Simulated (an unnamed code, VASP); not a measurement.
**O in two plane-wave programs**

Aim: how closely do two programs agree when they are given the same cell, functional and k mesh? Of the first pair: The two relaxations start from unlike cells of this crystal (the structure described is the unnamed code's start), so only their ends are compared.

Method: plane waves, with VASP 6.6.1 beside it; RPBE, LDA and PBEsol, in the unnamed code.

## (1) Set-up

It takes space group Fd-3m (No. 227, cubic). The conventional cell has a = 4.339 Å, b = 4.339 Å, c = 4.339 Å, α = 90.00°, β = 90.00°, γ = 90.00°. Nearest to O lie 4 O at 1.88 Å.

## (2) the unnamed code: relaxation of cell and atoms, RPBE

The unnamed code runs on its default PAW (the set named soft_2) files.

The relaxed volume is the usual yardstick between codes: in a stiff, nearly cubic crystal its relative difference is about their pressure difference at one cell divided by the bulk modulus.

Input file input.yaml:

```yaml
crystal:
  lattice:
    - [0.0, 2.1693929939, 2.1693929939]
    - [2.1693929939, 0.0, 2.1693929939]
    - [2.1693929939, 2.1693929939, 0.0]
  atoms:
    - { symbol: O, position: [0.25, 0.25, 0.25] }
    - { symbol: O, position: [0.0, 0.0, 0.0] }
kpoints:
  mp_grid: { grid: [16, 16, 16] }
hamiltonian:
  xc: rpbe
scf:
  occupations: { method: methfessel_paxton, width: 0.15 }
output:
  forces: true
  stress: true
  eigenvalues: true
relax:
  adjacent_minimum: "off"
  f_tol: 0.001
  max_steps: 60
  cell: { stress_tol: 0.01 }
```

Launch:

```console
$ dft run input.yaml --threads 4 --pin off --max-ram 7168MiB --backend cpu --events-out ev --progress --plain --runs-dir out
```

Numbers of over 12 decimals in the logs are rounded to 6 here.

Log:

```text
Engine: dft, aarch64-unknown-linux-gnu
Pseudopotentials: kind: paw
Pseudopotential: O, paw, valence charge 6, recommended cutoff 420 eV (normal), O.paw
Functional definition: RPBE
  parameter kappa = 0.804
  parameter beta = 0.066725
  exchange = rpbe_x(kappa = kappa, mu = beta*pi^2/3)
  correlation = pbe_c(beta = beta)
Crystal: 2 atoms, lattice volume = 20.419 Å³
Basis set: ecut = 420 eV, 411 PW (Γ), exchange–correlation on 48×48×48 points (8 copies of the dense FFT grid, shifted against one another)
Bands: 10, of which v1, the nominal top of the filled ones, is band 6 counted from 1 (5 counted from 0)
Symmetry: 48 space group operations
Space group: Fd-3m (ITA 227), of the structure as read, at distance tolerance 2.7e-5 Å
k-points: 145 of 4096
Non-local potential: O, projectors of the file, l = 0: 2, l = 1: 2, l = 2: 1
PAW form: soft (Blöchl's): semilocal exchange-correlation on the pseudo side does not see the compensation charge
PAW frozen core: O, regenerated for the run's functional, and the local potential with it (the file was generated under x = pbe(κ = 0.804, μ = 0.219515), c = pbe(β = 0.066725))
PAW one-centre angular grid: O, 110 points (default); XC on 64 Gauss nodes
Initial density: superposition of atomic densities (neutral atoms: chi_scale 0, normalization atom), corrected by the library's trained network
Initial wavefunctions: pseudopotential atomic-orbital guess
Functional: x = rpbe, c = pbe(β = 0.066725)
SCF iter   1: F=—  HF=-1129.643360 eV  |F-HF|=—  |Δ(HF+E_count)|=         —  Δρ=6.66e-3  dr2=9.21e-3  ethr=1.77e-3  ⟨swp⟩=4.9  Hψ=8087  notcnv=0
preconditioner: auto → LDOS  [metal: Δε(μ)=0.051 eV  Ē_g=16.461 eV  σ=0.150 eV  W_gap=0.27  n_scr=0 (ndim 8)  ℏωp=28.5 eV  f_vac=0.020  D(μ)=1.36/eV (n_scr^D=14)  β→1.0]
SCF iter   2: F=—  HF=-1129.645344 eV  |F-HF|=—  |Δ(HF+E_count)|=   1.98e-3  S|Δr|=    0.00e0  Δρ=1.51e-3  dr2=3.24e-4  ethr=7.68e-5  ⟨swp⟩=2.0  Hψ=3801  notcnv=0
SCF iter   3: F=—  HF=-1129.645689 eV  |F-HF|=—  |Δ(HF+E_count)|=   3.45e-4  S|Δr|=    0.00e0  Δρ=2.84e-4  dr2=1.11e-5  ethr=2.70e-6  ⟨swp⟩=2.6  Hψ=2307  notcnv=0
SCF iter   4: F=—  HF=-1129.645610 eV  |F-HF|=—  |Δ(HF+E_count)|=   7.83e-5  S|Δr|=    0.00e0  Δρ=4.76e-5  dr2=1.84e-7  ethr=9.25e-8  ⟨swp⟩=2.0  Hψ=2336  notcnv=0
SCF iter   5: F=-1129.645611 eV  HF=-1129.645611 eV  |F-HF|=4.04e-9  |Δ(HF+E_count)|=   2.00e-7  S|Δr|=    0.00e0  Δρ=3.47e-6  dr2=1.08e-9  ethr=8.33e-10  ⟨swp⟩=5.0  Hψ=6748  notcnv=0
SCF 1 converged in 5 iterations: F = -1129.645611 eV  dr2 = 1.08e-9
  greatest PAW one-centre occupation: 0.914 electrons in one spin orbital (limit 2), on the O atom at site 1 (counted from 0), in its partial waves of l = 0
relax step   1: F+E_penalty+E_count = -1129.64561060 eV  Δ(F+E_penalty+E_count) = +0.000e0 eV  max|allowed force component| = 1.388e-17 eV/Å  Δτ_max = 0.0000 Å  P = +10.402 GPa  Ω = 20.419 Å³  (5 SCF iters, dr2 threshold 1.00e-7 eV, accepted)
[...]
relax step   2: F+E_penalty+E_count = -1129.68441137 eV  Δ(F+E_penalty+E_count) = -3.880e-2 eV  max|allowed force component| = 9.714e-17 eV/Å  Δτ_max = 0.0000 Å  P = +2.077 GPa  Ω = 21.619 Å³  energy of the carried Pulay correction = -6.654e-3 eV  (5 SCF iters, dr2 threshold 2.00e-7 eV, accepted)
[...]
relax step   6: F+E_penalty+E_count = -1129.69772011 eV  Δ(F+E_penalty+E_count) = +3.313e-4 eV  max|allowed force component| = 9.714e-17 eV/Å  Δτ_max = 0.0000 Å  P = +0.137 GPa  Ω = 22.145 Å³  energy of the carried Pulay correction = -9.671e-4 eV  (3 SCF iters, dr2 threshold 2.00e-7 eV, accepted)
[...]
relax step   7: F+E_penalty+E_count = -1129.69758340 eV  Δ(F+E_penalty+E_count) = +1.367e-4 eV  max|allowed force component| = 8.789e-17 eV/Å  Δτ_max = 0.0000 Å  P = +0.006 GPa  Ω = 22.171 Å³  energy of the carried Pulay correction = -1.115e-3 eV  (3 SCF iters, dr2 threshold 4.67e-8 eV, accepted)
[...]
relax step   8: F+E_penalty+E_count = -1129.69873286 eV  Δ(F+E_penalty+E_count) = -1.149e-3 eV  max|allowed force component| = 7.864e-17 eV/Å  Δτ_max = 0.0000 Å  P = +0.042 GPa  Ω = 22.171 Å³  stress off target by 4.17e-2 GPa  SCF on the basis re-selected at this cell (its energy is not comparable with the rows above)  (5 SCF iters)
[...]
relax step   9: F+E_penalty+E_count = -1129.69868937 eV  Δ(F+E_penalty+E_count) = +4.349e-5 eV  max|allowed force component| = 1.110e-16 eV/Å  Δτ_max = 0.0000 Å  P = +0.001 GPa  Ω = 22.179 Å³  energy of the carried Pulay correction = -4.462e-5 eV  (2 SCF iters, dr2 threshold 4.35e-9 eV, accepted)
[...]
relax step  10: F+E_penalty+E_count = -1129.69884128 eV  Δ(F+E_penalty+E_count) = -1.519e-4 eV  max|allowed force component| = 7.401e-17 eV/Å  Δτ_max = 0.0000 Å  P = +0.004 GPa  Ω = 22.179 Å³  stress off target by 3.75e-3 GPa  SCF on the basis re-selected at this cell (its energy is not comparable with the rows above)  (5 SCF iters)
basis re-selected at this cell: Δ(F+E_penalty+E_count) = -1.519e-4 eV, ΔP = +0.003 GPa vs the last step (what re-selecting the basis moved, of the pressure what is left beyond the Pulay correction that the steps carried, after the strain that the cell walked since its last selection, with what the two solves' SCF thresholds leave and, on support functions, any second-order correction that the steps lacked; it is no m [...]
SCF converged after 5 iterations
Stability not checked: this state was not tested for a lower state beside it, because cold or Methfessel-Paxton smearing, or corrected tetrahedra, fill the levels in a way that the test cannot read (fill_not_monotonic; see scf.lower_state_search)
Free energy (F): -1129.698841 eV
Harris-Foulkes:  -1129.698841 eV  (|F-HF|=6.82e-13)
Internal energy: -1129.699366 eV  (E = F + TS)
E sigma→0 (E₀):  -1129.698972 eV
Entropy (-TS):   0.000525 eV (0.262 meV/atom)
Fermi energy:    2.267740 eV
--- Per-component energies (eV) ---
  E_band       = -71.909796
  E_kinetic    = 333.803246
  E_local      = -695.757665  (includes V_loc(G=0)·N_el)
  E_nonlocal   = 94.905995
  E_hartree    = 220.646655
  E_xc         = -143.745960
  E_vxc        = -182.332859  (∫ρ·V_xc dr)
  E_paw        = -313.406082  (= ΣΔE_a)
  E_vpaw       = -63.825850  (= ΣTr[D̂ρ^β])
  E_aug_tail   = 0.004028  (compensation charges beyond the density's cutoff)
  E_ewald      = -626.107782
  E_core_change = -0.041803  (= ΣΔE_core)
  E_smearing   = 0.000525  (= −TS)
  E_closure    = 0.000000  (closes the sum)
  Σ components = -1129.698841   (vs F -1129.698841, Δ=0.00e0)
--- Forces (eV/Å), atoms counted from 1 ---
  atom   1  O     -0.00000000    -0.00000000     0.00000000
  atom   2  O      0.00000000     0.00000000    -0.00000000
  max |Σ_I F_I| component: 4.63e-17 eV/Å
--- Stress (GPa, compression-positive) ---
        0.003755      -0.000000      -0.000000
       -0.000000       0.003755      -0.000000
       -0.000000      -0.000000       0.003755
  P = ⅓ Tr σ = 0.0038 GPa (0.038 kbar)
--- Band table (eV; the first three rows and the last of 145) ---
  k-point 0: bands = ["-18.8500", "-11.6242", "-1.3130", "-1.3130", "-1.3130", "1.6987", "1.6987", "1.6987", "12.4785", "26.0811"]
  k-point 1: bands = ["-18.8077", "-11.7000", "-1.3579", "-1.3579", "-1.3526", "1.7351", "1.7483", "1.7483", "12.6018", "25.1726"]
  k-point 2: bands = ["-18.6827", "-11.9185", "-1.4777", "-1.4777", "-1.4734", "1.8618", "1.8855", "1.8855", "12.9468", "24.3236"]
  k-point 144: bands = ["-15.6929", "-15.6929", "-3.5090", "-3.5090", "0.8203", "0.8203", "3.6394", "3.6394", "16.2435", "16.2435"]
--- Relaxed structure (7 steps of the walk, 7 accepted, 3 SCFs on fresh bases) ---
  F+E_penalty+E_count = -1129.69884128 eV   max|allowed force component| = 7.401e-17 eV/Å   (the final SCF, on the basis selected at the relaxed cell)
  cell:  # Å, volume = 22.1793 Å³
    - [0, 2.230005, 2.230005]
    - [2.230005, 0, 2.230005]
    - [2.230005, 2.230005, 0]
  atoms:
    - { symbol: O, position: [0.25, 0.25, 0.25] }
    - { symbol: O, position: [0, 0, 0] }
```

The job ended after 8.2 s (4 threads of Arm Neoverse V2, shared host).

Reading the cycles: dr2 is the Hartree energy of the density residual (eV), the measure of convergence; HF is the Harris–Foulkes estimate of the energy, which meets the free energy F at convergence.

## (3) VASP: relaxation of cell and atoms, RPBE

Its own start cell and the same functional, mesh and smearing now go to VASP, with its own data sets.

Lines of VASP's logs that name or quote its potential files are left out.

Input file INCAR:

```
SYSTEM = O
PREC = Accurate
ENCUT = 600
EDIFF = 1E-07
NELM = 120
ISMEAR = 1
SIGMA = 0.15
LREAL = .FALSE.
ALGO = Normal
GGA = RP
NBANDS = 12
LORBIT = 11
LWAVE = .FALSE.
LCHARG = .FALSE.
ISIF = 3
IBRION = 2
NSW = 80
EDIFFG = -0.005
LASPH = .TRUE.
GGA_COMPAT = .FALSE.
NELMIN = 4
KPAR = 2
```

Input file POSCAR:

```
O
1.0
    0.0000000000      2.2286803956      2.2286803956
    2.2286803956      0.0000000000      2.2286803956
    2.2286803956      2.2286803956      0.0000000000
O
2
Direct
    0.2499999424      0.2499999424      0.2500001728
    0.9999999424      0.9999999424      0.0000001728
```

Input file KPOINTS:

```
Automatic mesh
0
Gamma
16 16 16
0 0 0
```

The projector-augmented-wave data sets are O (PBE family, release 64).

Launch:

```console
$ mpirun -np 2 vasp_std
```

Log:

```text
[banner, memory and clock lines left out]
running    2 mpi-ranks, on    1 nodes
 distrk:  each k-point on    1 cores,    2 groups
 distr:  one band on    1 cores,    1 groups

 POSCAR found type information on POSCAR O
 POSCAR found :  1 types and       2 ions
|                                                                             |
|               ----> ADVICE to this user running VASP <----                  |
|                                                                             |
|     You enforced a specific xc type in the INCAR file but a different       |
|     [... a line on the potential file left out ...]
|     I HOPE YOU KNOW WHAT YOU ARE DOING!                                     |
|                                                                             |

 LDA part: xc-table for (Slater+PW92), standard interpolation
 POSCAR, INCAR and KPOINTS ok, starting setup
 FFT: planning ... GRIDC
 FFT: planning ... GRID_SOFT
 FFT: planning ... GRID
 WAVECAR not read
 entering main loop
       N       E                     dE             d eps       ncg     rms          rms(c)
DAV:   1     0.434913194423E+02    0.43491E+02   -0.71816E+03  3496   0.105E+03
DAV:   2    -0.400515064394E+01   -0.47496E+02   -0.45253E+02  4476   0.204E+02
DAV:   3    -0.554930847990E+01   -0.15442E+01   -0.15297E+01  3952   0.338E+01
DAV:   4    -0.555418506576E+01   -0.48766E-02   -0.48763E-02  3748   0.235E+00
DAV:   5    -0.555420345187E+01   -0.18386E-04   -0.18386E-04  3948   0.134E-01    0.638E-01
DAV:   6    -0.555716447185E+01   -0.29610E-02   -0.50777E-04  3628   0.285E-01    0.396E-01
DAV:   7    -0.555983584557E+01   -0.26714E-02   -0.18605E-03  3524   0.525E-01    0.373E-02
DAV:   8    -0.555995218935E+01   -0.11634E-03   -0.12120E-04  3680   0.960E-02    0.130E-02
DAV:   9    -0.555997979576E+01   -0.27606E-04   -0.24031E-05  3516   0.484E-02    0.243E-03
DAV:  10    -0.555998087672E+01   -0.10810E-05   -0.25684E-06  3664   0.160E-02    0.975E-04
DAV:  11    -0.555998130868E+01   -0.43196E-06   -0.28837E-07  3532   0.569E-03    0.369E-04
DAV:  12    -0.555998135672E+01   -0.48032E-07   -0.89610E-09  2592   0.107E-03
   1 F= -.55599814E+01 E0= -.55601526E+01  d E =-.555998E+01
 curvature:   0.00 expect dE= 0.000E+00 dE for cont linesearch  0.000E+00
 trial: gam= 0.00000 g(F)=  0.104E-40 g(S)=  0.172E-04 ort = 0.000E+00 (trialstep = 0.100E+01)
 search vector abs. value=  0.172E-04
 bond charge predicted
       N       E                     dE             d eps       ncg     rms          rms(c)
DAV:   1    -0.556006486102E+01   -0.83552E-04   -0.17113E-03  3508   0.418E-01    0.620E-02
DAV:   2    -0.555999789671E+01    0.66964E-04   -0.93746E-05  3508   0.891E-02    0.224E-02
DAV:   3    -0.555998924290E+01    0.86538E-05   -0.27924E-05  3512   0.489E-02    0.186E-03
DAV:   4    -0.555998944900E+01   -0.20610E-06   -0.19487E-07  3564   0.509E-03    0.786E-04
DAV:   5    -0.555998963684E+01   -0.18784E-06   -0.40343E-08  2304   0.188E-03    0.163E-04
DAV:   6    -0.555998969801E+01   -0.61165E-07   -0.28849E-09  1764   0.689E-04
   2 F= -.55599897E+01 E0= -.55601598E+01  d E =-.834129E-05
 trial-energy change:   -0.000008  1 .order   -0.000008   -0.000017    0.000001
 step:   0.9538(harm=  0.9538)  dis= 0.00000  next Energy=    -5.559990 (dE=-0.818E-05)
 reached required accuracy - stopping structural energy minimisation
```

OUTCAR, selected parts (step 3):

```text
ion  position               nearest neighbor table
   1  0.250  0.250  0.250-   2 1.93   2 1.93   2 1.93   2 1.93
   2  1.000  1.000  0.000-   1 1.93   1 1.93   1 1.93   1 1.93

  LATTYP: Found a face centered cubic cell.
 ALAT       =     4.4573607912

 Subroutine GETGRP returns: Found 48 space group operations
 (whereof 24 operations were pure point group operations)

The static configuration has the point symmetry T_d .
 The point group associated with its full space group is O_h .

 Found    145 irreducible k-points:

   k-points           NKPTS =    145   k-points in BZ     NKDIM =    145   number of bands    NBANDS=     12

   dimension x,y,z NGX =    28 NGY =   28 NGZ =   28
   dimension x,y,z NGXF=    56 NGYF=   56 NGZF=   56

   ENCUT  =  600.0 eV  44.10 Ry    6.64 a.u.   6.29  6.29  6.29*2*pi/ulx,y,z

   NELECT =      12.0000    total number of electrons

 k-points in reciprocal lattice and weights: Automatic mesh
   0.00000000  0.00000000  0.00000000       0.000
   0.06250000  0.00000000  0.00000000       0.002
   0.12500000  0.00000000  0.00000000       0.002
   0.18750000  0.00000000  0.00000000       0.002
   0.25000000  0.00000000  0.00000000       0.002
   0.31250000  0.00000000  0.00000000       0.002
   0.37500000  0.00000000  0.00000000       0.002
   0.43750000  0.00000000  0.00000000       0.002
   0.50000000  0.00000000  0.00000000       0.001
[...]
-0.31250000  0.50000000  0.18750000       0.003
  -0.25000000  0.50000000  0.25000000       0.001

 average (electrostatic) potential at core
       1 -76.9814       2 -76.9814

 E-fermi :   0.1968

 k-point     1 :       0.0000    0.0000    0.0000
  band No.  band energies     occupation
    ...
      4      -3.3973      2.00000
      5      -3.3973      2.00000
      6      -0.3798      2.00000
      7      -0.3798      2.00000
      8      -0.3798      2.00000
      9      10.4167      0.00000
     10      24.0365      0.00000
     11      24.0365      0.00000
     12      24.0365      0.00000

 k-point     2 :       0.0625    0.0000    0.0000
  band No.  band energies     occupation
    ...
      4      -3.4424      2.00000
      5      -3.4370      2.00000
      6      -0.3405      2.00001
      7      -0.3283      2.00001
      8      -0.3283      2.00001
      9      10.5404      0.00000
     10      23.1142      0.00000
     11      23.1142      0.00000
     12      23.4597      0.00000

 k-point     3 :       0.1250    0.0000    0.0000
  band No.  band energies     occupation
    ...
      4      -3.5629      2.00000
      5      -3.5579      2.00000
      6      -0.2125      2.00079
      7      -0.1904      2.00160
      8      -0.1904      2.00160
      9      10.8860      0.00000
     10      22.2608      0.00000
     11      22.2608      0.00000
     12      22.3145      0.00000

  Total        0.0007461      0.0007461      0.0007461      0.0000000      0.0000000      0.0000000
  in kB        0.0540525      0.0540525      0.0540525      0.0000000      0.0000000      0.0000000
  external PRESSURE =       0.0540525 kB  Pullay stress =       0.0000000 kB

  energy-cutoff  :      600.00
  volume of cell :       22.12
      direct lattice vectors                 reciprocal lattice vectors
     0.000000000  2.227852795  2.227852795    -0.224431345  0.224431345  0.224431345
     2.227852795 -0.000000000  2.227852795     0.224431345 -0.224431345  0.224431345
     2.227852795  2.227852795 -0.000000000     0.224431345  0.224431345 -0.224431345

 POSITION                                       TOTAL-FORCE (eV/Angst)
 -----------------------------------------------------------------------------------
      1.11393      1.11393      1.11393        -0.000000     -0.000000     -0.000000
      2.22785      2.22785      4.45571         0.000000      0.000000      0.000000
 -----------------------------------------------------------------------------------
    total drift:                               -0.000370     -0.000370      0.000434

  FREE ENERGIE OF THE ION-ELECTRON SYSTEM (eV)
  ---------------------------------------------------
  free  energy   TOTEN  =        -5.5599896980 eV

  energy  without entropy=       -5.5604998681  energy(sigma->0) =       -5.56015975

 reached required accuracy - stopping structural energy minimisation

 total charge
# of ion       s       p       d       tot
------------------------------------------
    1        1.678   2.920   0.000   4.598
    2        1.678   2.920   0.000   4.598
--------------------------------------------------
tot          3.356   5.840   0.000   9.196

[... 3 further parts left out ...]
```

CONTCAR:

```
O
   1.00000000000000
     0.0000000000000000    2.2278527948848867    2.2278527948848867
     2.2278527948848867   -0.0000000000000000    2.2278527948848867
     2.2278527948848867    2.2278527948848867   -0.0000000000000000
  O
     2
Direct
     0.2499999424000023    0.2499999424000023    0.2500001728000001
     0.9999999424000023    0.9999999424000023    0.0000001728000001
```

## (4) Side by side

Known differences besides the potentials themselves: the cutoff is 420 eV in the unnamed code and 600 eV in VASP; the unnamed code makes its cores anew for this functional, VASP keeps those of its PBE data sets; the unnamed code adds a Pulay correction to the stress that steers its cell, VASP none. Total energies have different zeros and are not compared.

Compared:

| quantity | unnamed code | VASP | difference |
| --- | --- | --- | --- |
| volume (Å³) | 22.18 | 22.12 | +0.29 % |
| edge a after relaxation, in the typed setting (Å) | 3.154 | 3.151 | +0.10 % |

[end of part 1 of 2]

[Lines on the potential files, build, host, timing and source positions are cut from VASP's logs without a mark.]

[Logs are printed without paths, hosts, clocks, repeated set-up lines and the standing remarks that a program may print on its own settings, such as how far it seeks lower states.]

[Hosts, paths, dates, database ids (printed as entryN), source tags and the programs' standing remarks are cut or masked in the printed files.]

[VASP runs that did not converge can be left out without a line of their own.]
